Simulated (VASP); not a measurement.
# Zr7SnO16 (a cell with a defect) in VASP: electric field gradients with PBE

Aim: the electric field gradients of Zr7SnO16 (a cell with a defect) with PBE.

All numbers are computed with VASP 6.6.1; they aren't measurements. Logs are shortened: lines on timing, memory, paths and dates and some standing lists are left out, and cuts for length are marked.

## 1. The cell of the first run

The cell holds a defect, 24 atoms: a = 7.199 Å, b = 7.199 Å, c = 7.199 Å, α = 60.00°, β = 60.00°, γ = 60.00°.

## 2. Electric field gradients, PBE

Contents of INCAR:

```
PREC = Accurate ; ENCUT = 520
EDIFF = 1E-8 ; ISMEAR = -1
SIGMA = 0.01 ; LREAL = F
LASPH = T ; NELM = 120
ALGO = Normal ; ISIF = 2
LWAVE = F ; LCHARG = F
GGA = PE ; LEFG = T
NBANDS = 115 ; GGA_COMPAT = F
```

Contents of KPOINTS:

```
Automatic mesh
0
Gamma
  3 3 3
```

Contents of POSCAR:

```
Zr7SnO16
1.0
    0.0000000000      5.0901454116      5.0901454116
    5.0901454116      0.0000000000      5.0901454116
    5.0901454116      5.0901454116      0.0000000000
Sn Zr O
1 7 16
Direct
    0.0000000000      0.0000000000      0.0000000000
    0.0000000000      0.0000000000      0.5000000000
    0.0000000000      0.5000000000      0.0000000000
    0.0000000000      0.5000000000      0.5000000000
    0.5000000000      0.0000000000      0.0000000000
    0.5000000000      0.0000000000      0.5000000000
    0.5000000000      0.5000000000      0.0000000000
    0.5000000000      0.5000000000      0.5000000000
    0.1250000000      0.1250000000      0.1250000000
    0.1250000000      0.1250000000      0.6250000000
    0.1250000000      0.6250000000      0.1250000000
    0.1250000000      0.6250000000      0.6250000000
    0.6250000000      0.1250000000      0.1250000000
    0.6250000000      0.1250000000      0.6250000000
    0.6250000000      0.6250000000      0.1250000000
    0.6250000000      0.6250000000      0.6250000000
    0.3750000000      0.3750000000      0.3750000000
    0.3750000000      0.3750000000      0.8750000000
    0.3750000000      0.8750000000      0.3750000000
    0.3750000000      0.8750000000      0.8750000000
    0.8750000000      0.3750000000      0.3750000000
    0.8750000000      0.3750000000      0.8750000000
    0.8750000000      0.8750000000      0.3750000000
    0.8750000000      0.8750000000      0.8750000000
```

Potentials or basis: VASP PAW PBE potentials, release 64 (Sn_d, Zr_sv, O).

On the command line:

```sh
> cat potpaw_PBE.64/Sn_d/POTCAR potpaw_PBE.64/Zr_sv/POTCAR potpaw_PBE.64/O/POTCAR > POTCAR
> mpirun -np 1 vasp_std > vasp.out
```

OUTCAR:

```text
PREC = Accurate
   ENCUT = 520
   EDIFF = 1E-8
   ISMEAR = -1
   LREAL = F
   LASPH = T
   NELM = 120
   ISIF = 2
   GGA = PE

 ion  position               nearest neighbor table
   1  0.000  0.000  0.000-   9 2.20  10 2.20  11 2.20  13 2.20  20 2.20  22 2.20  23 2.20  24 2.20
                             5 3.60   2 3.60   3 3.60   2 3.60   4 3.60   6 3.60   3 3.60   4 3.60
   2  0.000  0.000  0.500-   9 2.20  10 2.20  12 2.20  14 2.20  19 2.20  21 2.20  23 2.20  24 2.20
                             6 3.60   1 3.60   4 3.60   1 3.60   3 3.60   5 3.60   3 3.60   4 3.60
   3  0.000  0.500  0.000-   9 2.20  11 2.20  12 2.20  15 2.20  18 2.20  21 2.20  22 2.20  24 2.20
                             7 3.60   1 3.60   4 3.60   2 3.60   4 3.60   8 3.60   1 3.60   2 3.60
   4  0.000  0.500  0.500-  10 2.20  11 2.20  12 2.20  16 2.20  17 2.20  21 2.20  22 2.20  23 2.20
                             8 3.60   2 3.60   3 3.60   1 3.60   3 3.60   7 3.60   1 3.60   2 3.60
   5  0.500  0.000  0.000-   9 2.20  13 2.20  14 2.20  15 2.20  18 2.20  19 2.20  20 2.20  24 2.20
                             7 3.60   1 3.60   6 3.60   2 3.60   6 3.60   8 3.60   3 3.60   7 3.60
   6  0.500  0.000  0.500-  10 2.20  13 2.20  14 2.20  16 2.20  17 2.20  19 2.20  20 2.20  23 2.20
                             8 3.60   2 3.60   5 3.60   1 3.60   5 3.60   7 3.60   4 3.60   7 3.60
   7  0.500  0.500  0.000-  11 2.20  13 2.20  15 2.20  16 2.20  17 2.20  18 2.20  20 2.20  22 2.20
                             8 3.60   3 3.60   5 3.60   4 3.60   6 3.60   8 3.60   1 3.60   5 3.60
   8  0.500  0.500  0.500-  12 2.20  14 2.20  15 2.20  16 2.20  17 2.20  18 2.20  19 2.20  21 2.20
                             7 3.60   4 3.60   6 3.60   3 3.60   5 3.60   7 3.60   2 3.60   5 3.60
   9  0.125  0.125  0.125-   1 2.20   2 2.20   3 2.20   5 2.20
  10  0.125  0.125  0.625-   1 2.20   2 2.20   4 2.20   6 2.20
  11  0.125  0.625  0.125-   1 2.20   3 2.20   4 2.20   7 2.20
  12  0.125  0.625  0.625-   2 2.20   3 2.20   4 2.20   8 2.20
  13  0.625  0.125  0.125-   1 2.20   5 2.20   6 2.20   7 2.20
  14  0.625  0.125  0.625-   2 2.20   5 2.20   6 2.20   8 2.20
[... 8 lines left out ...]
  23  0.875  0.875  0.375-   1 2.20   2 2.20   4 2.20   6 2.20
  24  0.875  0.875  0.875-   1 2.20   2 2.20   3 2.20   5 2.20

  LATTYP: Found a face centered cubic cell.
 ALAT       =    10.1802908232

  Lattice vectors:

 A1 = (   0.0000000000,   5.0901454116,   5.0901454116)
 A2 = (   5.0901454116,   0.0000000000,   5.0901454116)
 A3 = (   5.0901454116,   5.0901454116,   0.0000000000)

Analysis of symmetry for initial positions (statically):
=====================================================================
 Subroutine PRICEL returns:
 Original cell was already a primitive cell.

 Routine SETGRP: Setting up the symmetry group for a
 face centered cubic supercell.

 Subroutine GETGRP returns: Found 48 space group operations
 (whereof 48 operations were pure point group operations)
 out of a pool of 48 trial point group operations.

The static configuration has the point symmetry O_h .

Analysis of symmetry for dynamics (positions and initial velocities):
=====================================================================
 Subroutine PRICEL returns:
 Original cell was already a primitive cell.

 Routine SETGRP: Setting up the symmetry group for a
 face centered cubic supercell.

 Subroutine GETGRP returns: Found 48 space group operations
 (whereof 48 operations were pure point group operations)
 out of a pool of 48 trial point group operations.

The dynamic configuration has the point symmetry O_h .

 Subroutine INISYM returns: Found 48 space group operations
 (whereof 48 operations are pure point group operations),
 and found     1 'primitive' translations

----------------------------------------------------------------------------------------

                                     Primitive cell

  volume of cell :     263.7671

  direct lattice vectors                    reciprocal lattice vectors
     0.000000000  5.090145412  5.090145412    -0.098229021  0.098229021  0.098229021
     5.090145412  0.000000000  5.090145412     0.098229021 -0.098229021  0.098229021
     5.090145412  5.090145412  0.000000000     0.098229021  0.098229021 -0.098229021

  length of vectors
     7.198552676  7.198552676  7.198552676     0.170137655  0.170137655  0.170137655

  position of ions in fractional coordinates (direct lattice)
     0.000000000  0.000000000  0.000000000
     0.000000000  0.000000000  0.500000000
     0.000000000  0.500000000  0.000000000
     0.000000000  0.500000000  0.500000000
     0.500000000  0.000000000  0.000000000
     0.500000000  0.000000000  0.500000000
[... 16 lines left out ...]
     0.875000000  0.875000000  0.375000000
     0.875000000  0.875000000  0.875000000
[... 99 lines left out ...]
  volume/ion in A,a.u.               =      10.99        74.17
  Fermi-wavevector in a.u.,A,eV,Ry     =   1.477753  2.792548 29.711781  2.183754
  Thomas-Fermi vector in A             =   2.592118
   LORBIT       =      0    0 simple, 1 ext, 2 COOP (PROOUT), +10 PAW based schemes
   GGA     = PE    functional components
   LHFCALC =     F    Hartree Fock is set to
   AEXX    =    0.0000 exact exchange contribution
   IVDW    =     0    specifies the selected vdW correction
   LEPSILON=     F    determine dielectric tensor
   LRPA    =     F    only Hartree local field effects (RPA)
 non-spin polarized calculation
  energy-cutoff  :      520.00
  volume of cell :      263.77
 maximum number of plane-waves:      7150
 NGX is ok and might be reduce to    54
   NGX = 27   NGY = 27   NGZ = 27

 number of electron     193.9999936 magnetization

 Free energy of the ion-electron system (eV)
  ---------------------------------------------------
  ext. energy  EPLUGINS =         0.00000000
  ---------------------------------------------------
  free energy    TOTEN  =      -217.58916999 eV

  energy without entropy =     -217.58916999  energy(sigma->0) =     -217.58916999

 E-fermi :   7.6628     XC(G=0): -11.7903

 val. band max:        7.2917738941   @ k =   0.0000   0.0000   0.0000
 cond. band min:       9.3775501856   @ k =   0.0000   0.0000   0.0000
 fundamental gap:      2.0857762915
 Fermi energy:         7.6628185830

 k-point     1 :       0.0000    0.0000    0.0000
  band No.  band energies     occupation
      1     -40.8178      2.00000
      2     -40.7617      2.00000
      3     -40.7379      2.00000
      4     -40.7379      2.00000
      5     -40.7379      2.00000
      6     -40.7224      2.00000
[... 437 lines left out ...]
    108      11.6879      0.00000
    109      11.7021      0.00000
 [bands above 109 left out]

------------------------ aborting loop because EDIFF is reached ----------------------------------------

  FORCE on cell =-STRESS in cart. coord.  units (eV):
  Direction    XX          YY          ZZ          XY          YZ          ZX
  --------------------------------------------------------------------------------------
  -------------------------------------------------------------------------------------
  Total        7.6706778      7.6706778      7.6706778      0.0000000      0.0000000     -0.0000000
  in kB       46.5933309     46.5933309     46.5933309      0.0000000      0.0000000     -0.0000000
  external PRESSURE =      46.5933309 kB  Pullay stress =       0.0000000 kB

 VOLUME and BASIS-vectors are now :
 -----------------------------------------------------------------------------
  energy-cutoff  :      520.00
  volume of cell :      263.77
      direct lattice vectors                 reciprocal lattice vectors
     0.000000000  5.090145412  5.090145412    -0.098229021  0.098229021  0.098229021
     5.090145412  0.000000000  5.090145412     0.098229021 -0.098229021  0.098229021
     5.090145412  5.090145412  0.000000000     0.098229021  0.098229021 -0.098229021

 POSITION                                       TOTAL-FORCE (eV/Angst)
 -----------------------------------------------------------------------------------
      0.00000      0.00000      0.00000         0.000000     -0.000000     -0.000000
      2.54507      2.54507      0.00000        -0.000000     -0.000000     -0.000000
      2.54507      0.00000      2.54507        -0.000000     -0.000000     -0.000000
      5.09015      2.54507      2.54507         0.000000     -0.000000     -0.000000
      0.00000      2.54507      2.54507        -0.000000     -0.000000     -0.000000
      2.54507      5.09015      2.54507         0.000000     -0.000000     -0.000000
[... 16 lines left out ...]
      6.36268      6.36268      8.90775        -0.047351     -0.047351      0.047351
      8.90775      8.90775      8.90775         0.047351      0.047351      0.047351
 -----------------------------------------------------------------------------------
    total drift:                                0.000000      0.000000     -0.000000

  FREE ENERGIE OF THE ION-ELECTRON SYSTEM (eV)
  ---------------------------------------------------
  free  energy   TOTEN  =      -217.5891699878 eV

  energy  without entropy=     -217.5891699878  energy(sigma->0) =     -217.58916999

 Electric field gradients (V/A^2)
---------------------------------------------------------------------
 ion       V_xx      V_yy      V_zz      V_xy      V_xz      V_yz
---------------------------------------------------------------------
   1       0.000     0.000     0.000     0.002     0.002     0.002
   2      -2.358    -2.358     4.715    -8.999    -0.000    -0.000
   3      -2.358     4.715    -2.358    -0.000    -8.999    -0.000
   4       4.715    -2.358    -2.358    -0.000    -0.000     8.998
   5       4.715    -2.358    -2.358    -0.000    -0.000    -8.999
   6      -2.358     4.715    -2.358    -0.000     8.998    -0.000
[... 16 lines left out ...]
  23      -0.000    -0.000     0.000    13.975   -13.970   -13.970
  24       0.000    -0.000     0.000    13.975    13.975    13.975
---------------------------------------------------------------------

 Electric field gradients after diagonalization (V/A^2)
 (convention: |V_zz| > |V_xx| > |V_yy|)
----------------------------------------------------------------------
 ion       V_xx      V_yy      V_zz     asymmetry (V_yy - V_xx)/ V_zz
----------------------------------------------------------------------
   1      -0.002    -0.002     0.004       0.000
   2       6.642     4.715   -11.357       0.170
   3       6.642     4.715   -11.357       0.170
   4       6.641     4.715   -11.356       0.170
   5       6.642     4.715   -11.357       0.170
   6       6.641     4.715   -11.356       0.170
[... 16 lines left out ...]
  23     -13.975   -13.968    27.943       0.000
  24     -13.975   -13.975    27.949       0.000
----------------------------------------------------------------------

           NMR quadrupolar parameters

 Cq : quadrupolar parameter    Cq=e*Q*V_zz/h
 eta: asymmetry parameters     (V_yy - V_xx)/ V_zz
 Q  : nuclear electric quadrupole moment in mb (millibarn)
----------------------------------------------------------------------
 ion       Cq(MHz)       eta       Q (mb)
----------------------------------------------------------------------
   1       0.000       0.000       1.000
   2      -0.027       0.170       1.000
   3      -0.027       0.170       1.000
   4      -0.027       0.170       1.000
   5      -0.027       0.170       1.000
   6      -0.027       0.170       1.000
[... 16 lines left out ...]
  23       0.068       0.000       1.000
  24       0.068       0.000       1.000
----------------------------------------------------------------------
```

Run time: 9.7 min. Hardware: 1 thread of Intel Xeon 8259CL, shared host; peak memory 0.45 GiB.

What came out:

```yaml
Free_energy: -217.5892 eV
Pressure: 4.7 GPa
Largest_force: 0.088 eV/Å
Band_gap_on_the_k_mesh: 2.09 eV
Largest_electric_field_gradient_by_atom: Sn +0.0; Zr -11.4, +0.0 (each value once); O +27.9, +5.2 (each value once) V/Å²
```

Forces in eV/Å, atoms in the order of the input:
```
Sn   0.000  0.000  0.000
Zr   0.000  0.000  0.000
Zr   0.000  0.000  0.000
Zr   0.000  0.000  0.000
Zr   0.000  0.000  0.000
Zr   0.000  0.000  0.000
Zr   0.000  0.000  0.000
Zr   0.000  0.000  0.000
O   -0.047 -0.047 -0.047
O    0.047  0.047 -0.047
O    0.047 -0.047  0.047
O    0.051 -0.051 -0.051
O   -0.047  0.047  0.047
O   -0.051  0.051 -0.051
O   -0.051 -0.051  0.051
O    0.051  0.051  0.051
O   -0.051 -0.051 -0.051
O    0.051  0.051 -0.051
O    0.051 -0.051  0.051
O    0.047 -0.047 -0.047
O   -0.051  0.051  0.051
O   -0.047  0.047 -0.047
O   -0.047 -0.047  0.047
O    0.047  0.047  0.047
```

Electric field gradients, principal values (V/Å²):
| atom | least | middle | greatest (by size) |
| --- | --- | --- | --- |
| 1 Sn | -0.002 | -0.002 | 0.004 |
| 2 Zr | 4.715 | 6.642 | -11.357 |
| 3 Zr | 4.715 | 6.642 | -11.357 |
| 4 Zr | 4.715 | 6.641 | -11.356 |
| 5 Zr | 4.715 | 6.642 | -11.357 |
| 6 Zr | 4.715 | 6.641 | -11.356 |
| 7 Zr | 4.715 | 6.641 | -11.356 |
| 8 Zr | 0.000 | 0.000 | 0.000 |
| 9 O | -13.975 | -13.975 | 27.949 |
| 10 O | -13.968 | -13.975 | 27.943 |
| 11 O | -13.968 | -13.975 | 27.943 |
| 12 O | -2.588 | -2.595 | 5.183 |
| 13 O | -13.968 | -13.975 | 27.943 |
| 14 O | -2.588 | -2.595 | 5.183 |
| 15 O | -2.588 | -2.595 | 5.183 |
| 16 O | -2.595 | -2.595 | 5.190 |
| 17 O | -2.595 | -2.595 | 5.190 |
| 18 O | -2.588 | -2.595 | 5.183 |
| 19 O | -2.588 | -2.595 | 5.183 |
| 20 O | -13.968 | -13.975 | 27.943 |
| 21 O | -2.588 | -2.595 | 5.183 |
| 22 O | -13.968 | -13.975 | 27.943 |
| 23 O | -13.968 | -13.975 | 27.943 |
| 24 O | -13.975 | -13.975 | 27.949 |

Caveat: without QUAD_EFG the Cq values of the log hold for a quadrupole moment of 1 mb, not for the nuclei; spin-orbit coupling is left out, which moves the levels of the heavy elements.
